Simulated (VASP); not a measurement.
# YAu (Pm-3m) in VASP: single point with PBEsol

Aim: the single point of YAu with PBEsol.

Everything below comes from runs of VASP 6.6.1. Logs are shortened: lines on timing, memory, paths and dates and some standing lists are left out, and cuts for length are marked.

### 1 The cell of the first run

Symmetry: Pm-3m, No. 221, cubic system. Conventional cell: a = 3.559 Å, b = 3.559 Å, c = 3.559 Å, α = 90.00°, β = 90.00°, γ = 90.00°. Within 4.1 Å of Y (site symmetry m-3m) lie 8 Au at 3.08 Å and 6 Y at 3.56 Å. Au (site symmetry m-3m) has 8 Y at 3.08 Å and 6 Au at 3.56 Å within 4.1 Å.

### 2 Single point, PBEsol

Input file INCAR:

```
  PREC = Accurate
  ENCUT = 520
  EDIFF = 1E-7
  ISMEAR = -1
  SIGMA = 0.05
  LREAL = False
  LASPH = True
  NELM = 80
  ALGO = Normal
  ISIF = 2
  LWAVE = False
  LCHARG = False
  GGA = PS
  NBANDS = 18
```

Input file KPOINTS:

```
regular mesh
0
Gamma
  10 10 10
```

Input file POSCAR:

```
YAu
1.0
    3.5590000000      0.0000000000      0.0000000000
    0.0000000000      3.5590000000      0.0000000000
    0.0000000000      0.0000000000      3.5590000000
Y Au
1 1
Direct
    0.5000000000      0.5000000000      0.5000000000
    0.0000000000      0.0000000000      0.0000000000
```

Potentials or basis: VASP PAW PBE potentials, release 64 (Y_sv, Au).

On the command line:

```
$ cat potpaw_PBE.64/Y_sv/POTCAR potpaw_PBE.64/Au/POTCAR > POTCAR
$ mpirun -np 1 vasp_std > vasp.out
```

OUTCAR:

```text
PREC = Accurate
   ENCUT = 520
   EDIFF = 1E-7
   ISMEAR = -1
   LREAL = False
   LASPH = True
   NELM = 80
   ISIF = 2
   GGA = PS

 ion  position               nearest neighbor table
   1  0.500  0.500  0.500-   2 3.08   2 3.08   2 3.08   2 3.08   2 3.08   2 3.08   2 3.08   2 3.08

   2  0.000  0.000  0.000-   1 3.08   1 3.08   1 3.08   1 3.08   1 3.08   1 3.08   1 3.08   1 3.08

  LATTYP: Found a simple cubic cell.
 ALAT       =     3.5590000000

  Lattice vectors:

 A1 = (   3.5590000000,   0.0000000000,   0.0000000000)
 A2 = (   0.0000000000,   3.5590000000,   0.0000000000)
 A3 = (   0.0000000000,   0.0000000000,   3.5590000000)

Analysis of symmetry for initial positions (statically):
=====================================================================
 Subroutine PRICEL returns:
 Original cell was already a primitive cell.

 Routine SETGRP: Setting up the symmetry group for a
 simple cubic supercell.

 Subroutine GETGRP returns: Found 48 space group operations
 (whereof 48 operations were pure point group operations)
 out of a pool of 48 trial point group operations.

The static configuration has the point symmetry O_h .

Analysis of symmetry for dynamics (positions and initial velocities):
=====================================================================
 Subroutine PRICEL returns:
 Original cell was already a primitive cell.

 Routine SETGRP: Setting up the symmetry group for a
 simple cubic supercell.

 Subroutine GETGRP returns: Found 48 space group operations
 (whereof 48 operations were pure point group operations)
 out of a pool of 48 trial point group operations.

The dynamic configuration has the point symmetry O_h .

 Subroutine INISYM returns: Found 48 space group operations
 (whereof 48 operations are pure point group operations),
 and found     1 'primitive' translations

----------------------------------------------------------------------------------------

                                     Primitive cell

  volume of cell :      45.0800

  direct lattice vectors                    reciprocal lattice vectors
     3.559000000  0.000000000  0.000000000     0.280977803  0.000000000  0.000000000
     0.000000000  3.559000000  0.000000000     0.000000000  0.280977803  0.000000000
     0.000000000  0.000000000  3.559000000     0.000000000  0.000000000  0.280977803

  length of vectors
     3.559000000  3.559000000  3.559000000     0.280977803  0.280977803  0.280977803

  position of ions in fractional coordinates (direct lattice)
     0.500000000  0.500000000  0.500000000
     0.000000000  0.000000000  0.000000000

  ion indices of the primitive-cell ions
   primitive index   ion index
                 1           1
                 2           2

----------------------------------------------------------------------------------------

 KPOINTS: regular mesh

Automatic generation of k-mesh.
 Grid dimensions read from file:
 generate k-points for:   10   10   10

 Generating k-lattice:

  Cartesian coordinates                     Fractional coordinates (reciprocal lattice)
     0.028097780  0.000000000  0.000000000     0.100000000  0.000000000  0.000000000
     0.000000000  0.028097780  0.000000000     0.000000000  0.100000000  0.000000000
     0.000000000  0.000000000  0.028097780     0.000000000  0.000000000  0.100000000

  Length of vectors
     0.028097780  0.028097780  0.028097780

  Shift w.r.t. Gamma in fractional coordinates (k-lattice)
     0.000000000  0.000000000  0.000000000

 Subroutine IBZKPT returns following result:
 ===========================================

 Found     56 irreducible k-points:

 Following reciprocal coordinates:
            Coordinates               Weight
  0.000000  0.000000  0.000000      1.000000
  0.100000  0.000000  0.000000      6.000000
  0.200000  0.000000  0.000000      6.000000
  0.300000  0.000000  0.000000      6.000000
  0.400000  0.000000  0.000000      6.000000
  0.500000  0.000000  0.000000      3.000000
[... 16 lines left out ...]
  0.200000  0.100000  0.100000     24.000000
  0.300000  0.100000  0.100000     24.000000
 [... further k-points ...]
   k-points           NKPTS =     56   k-points in BZ     NKDIM =     56   number of bands    NBANDS=     18
   number of dos      NEDOS =    301   number of ions     NIONS =      2
   total plane-waves  NPLWV =  21952
   dimension x,y,z NGX =    28 NGY =   28 NGZ =   28
   dimension x,y,z NGXF=    56 NGYF=   56 NGZF=   56
   ions per type =               1   1
   NGX,Y,Z   is equivalent  to a cutoff of  13.08, 13.08, 13.08 a.u.
   NGXF,Y,Z  is equivalent  to a cutoff of  26.16, 26.16, 26.16 a.u.
 SYSTEM =  unknown system
   PREC   = accura    normal or accurate (medium, high low for compatibility)
   ISTART =      0    job   : 0-new  1-cont  2-samecut
   ICHARG =      2    charge: 1-file 2-atom 10-const
   ISPIN  =      1    spin polarized calculation?
   LNONCOLLINEAR =      F non collinear calculations
   LSORBIT =      F    spin-orbit coupling
   LASPH  =      T    aspherical Exc in radial PAW
   ENCUT  =  520.0 eV  38.22 Ry    6.18 a.u.   6.62  6.62  6.62*2*pi/ulx,y,z
   NELM   =     80;   NELMIN=  2; NELMDL= -5     # of ELM steps
   EDIFF  = 0.1E-06   stopping-criterion for ELM
   LREAL  =      F    real-space projection
   EDIFFG = 0.1E-05   stopping-criterion for IOM
   NSW    =      0    number of steps for IOM
   IBRION =     -1    ionic relax: 0-MD 1-quasi-New 2-CG
   NFREE  =      0    steps in history (QN), initial steepest desc. (CG)
   ISIF   =      2    stress and relaxation
   ISYM   =      2    0-nonsym 1-usesym 2-fastsym
   POTIM  = 0.5000    time-step for ionic-motion
   TEBEG  =    0.0;   TEEND  =   0.0 temperature during run
   PSTRESS=    0.0 pullay stress
   NELECT =      22.0000    total number of electrons
   NUPDOWN=      -1.0000    fix difference up-down
   EMIN   =  10.00;   EMAX   =-10.00  energy-range for DOS
   EFERMI =   0.00;   METHOD = LEGACY
   ISMEAR =    -1;   SIGMA  =   0.05  broadening in eV -4-tet -1-fermi 0-gaus
   EFERMI_NEDOS =   21; number of points for ismear=-14 and -15
   IALGO  =     38    algorithm
   IMIX   =      4    mixing-type and parameters
     AMIX     =   0.40;   BMIX     =  1.00
     AMIX_MAG =   1.60;   BMIX_MAG =  1.00
  volume/ion in A,a.u.               =      22.54       152.11
  Fermi-wavevector in a.u.,A,eV,Ry     =   1.288905  2.435678 22.603050  1.661277
  Thomas-Fermi vector in A             =   2.420831
   LORBIT       =      0    0 simple, 1 ext, 2 COOP (PROOUT), +10 PAW based schemes
   GGA     = PS    functional components
   LHFCALC =     F    Hartree Fock is set to
   AEXX    =    0.0000 exact exchange contribution
   IVDW    =     0    specifies the selected vdW correction
   LEPSILON=     F    determine dielectric tensor
   LRPA    =     F    only Hartree local field effects (RPA)
 non-spin polarized calculation
  energy-cutoff  :      520.00
  volume of cell :       45.08
 maximum number of plane-waves:      1233
 NGX is ok and might be reduce to    28
   NGX = 13   NGY = 13   NGZ = 13

 number of electron      22.0000001 magnetization

 Free energy of the ion-electron system (eV)
  ---------------------------------------------------
  ext. energy  EPLUGINS =         0.00000000
  ---------------------------------------------------
  free energy    TOTEN  =       -12.48888982 eV

  energy without entropy =      -12.48203070  energy(sigma->0) =      -12.48546026

 E-fermi :   6.1938     XC(G=0): -11.2175

 val. band max:        6.1804387503   @ k =   0.5000   0.0000   0.0000
 cond. band min:       6.2338505630   @ k =   0.3000   0.3000   0.3000
 fundamental gap:      0.0534118127
 Fermi energy:         6.1937716725

 k-point     1 :       0.0000    0.0000    0.0000
  band No.  band energies     occupation
      1     -36.7174      2.00000
      2     -16.5825      2.00000
      3     -16.5825      2.00000
      4     -16.5825      2.00000
      5      -1.4113      2.00000
      6       0.5286      2.00000
[... 10 lines left out ...]
     17      11.8990      0.00000
     18      11.8990      0.00000

 k-point     2 :       0.1000    0.0000    0.0000
  band No.  band energies     occupation
      1     -36.7149      2.00000
      2     -16.6193      2.00000
      3     -16.5803      2.00000
      4     -16.5803      2.00000
      5      -1.2451      2.00000
      6       0.5671      2.00000
[... 10 lines left out ...]
     17      12.8267      0.00000
     18      12.8267      0.00000

 k-point     3 :       0.2000    0.0000    0.0000
  band No.  band energies     occupation
      1     -36.7084      2.00000
      2     -16.7140      2.00000
      3     -16.5744      2.00000
      4     -16.5744      2.00000
      5      -0.7719      2.00000
      6       0.6720      2.00000
[... 10 lines left out ...]
     17      14.2802      0.00000
     18      14.2802      0.00000

 k-point     4 :       0.3000    0.0000    0.0000
  band No.  band energies     occupation
      1     -36.7003      2.00000
      2     -16.8283      2.00000
      3     -16.5671      2.00000
      4     -16.5671      2.00000
      5      -0.0917      2.00000
      6       0.8111      2.00000
[... 375 lines left out ...]
      4     -16.6099      2.00000
      5      -0.9310      2.00000
      6       0.7098      2.00000
[... 10 lines left out ...]
     17      12.7597      0.00000
     18      12.7597      0.00000

 k-point    23 :       0.2000    0.1000    0.1000
  band No.  band energies     occupation
      1     -36.7036      2.00000
      2     -16.7071      2.00000
      3     -16.6083      2.00000
      4     -16.6038      2.00000
      5      -0.4972      2.00000
      6       0.7977      2.00000
[... 10 lines left out ...]
     17      13.5004      0.00000
     18      14.1809      0.00000

 k-point    24 :       0.3000    0.1000    0.1000
  band No.  band energies     occupation
      1     -36.6957      2.00000
      2     -16.8183      2.00000
      3     -16.5982      2.00000
      4     -16.5963      2.00000
      5       0.1013      2.00000
      6       0.9132      2.00000
[... 10 lines left out ...]
     17      14.4397      0.00000
     18      15.6018      0.00000

 [... further k-points ...]

------------------------ aborting loop because EDIFF is reached ----------------------------------------

  FORCE on cell =-STRESS in cart. coord.  units (eV):
  Direction    XX          YY          ZZ          XY          YZ          ZX
  --------------------------------------------------------------------------------------
  -------------------------------------------------------------------------------------
  Total       -0.2158430     -0.2158430     -0.2158430     -0.0000000      0.0000000      0.0000000
  in kB       -7.6712213     -7.6712213     -7.6712213     -0.0000000      0.0000000      0.0000000
  external PRESSURE =      -7.6712213 kB  Pullay stress =       0.0000000 kB

 VOLUME and BASIS-vectors are now :
 -----------------------------------------------------------------------------
  energy-cutoff  :      520.00
  volume of cell :       45.08
      direct lattice vectors                 reciprocal lattice vectors
     3.559000000  0.000000000  0.000000000     0.280977803  0.000000000  0.000000000
     0.000000000  3.559000000  0.000000000     0.000000000  0.280977803  0.000000000
     0.000000000  0.000000000  3.559000000     0.000000000  0.000000000  0.280977803

 POSITION                                       TOTAL-FORCE (eV/Angst)
 -----------------------------------------------------------------------------------
      1.77950      1.77950      1.77950         0.000000      0.000000      0.000000
      0.00000      0.00000      0.00000         0.000000      0.000000      0.000000
 -----------------------------------------------------------------------------------
    total drift:                               -0.000000      0.000000      0.000000

  FREE ENERGIE OF THE ION-ELECTRON SYSTEM (eV)
  ---------------------------------------------------
  free  energy   TOTEN  =       -12.4888898249 eV

  energy  without entropy=      -12.4820306966  energy(sigma->0) =      -12.48546026
```

Run time: 28 s. Hardware: 1 thread of Intel Xeon Platinum 8488C (Sapphire Rapids), shared host; peak memory 0.2 GiB.

Results:

- Free energy: -12.4889 eV
- Pressure: -0.8 GPa
- Band gap on the k mesh: zero (bands 11 and 12 overlap by 2.68 eV)

Caveat: the PAW data sets were made with another functional, which shifts forces and pressure a little; spin-orbit coupling is left out, which moves the levels of the heavy elements.
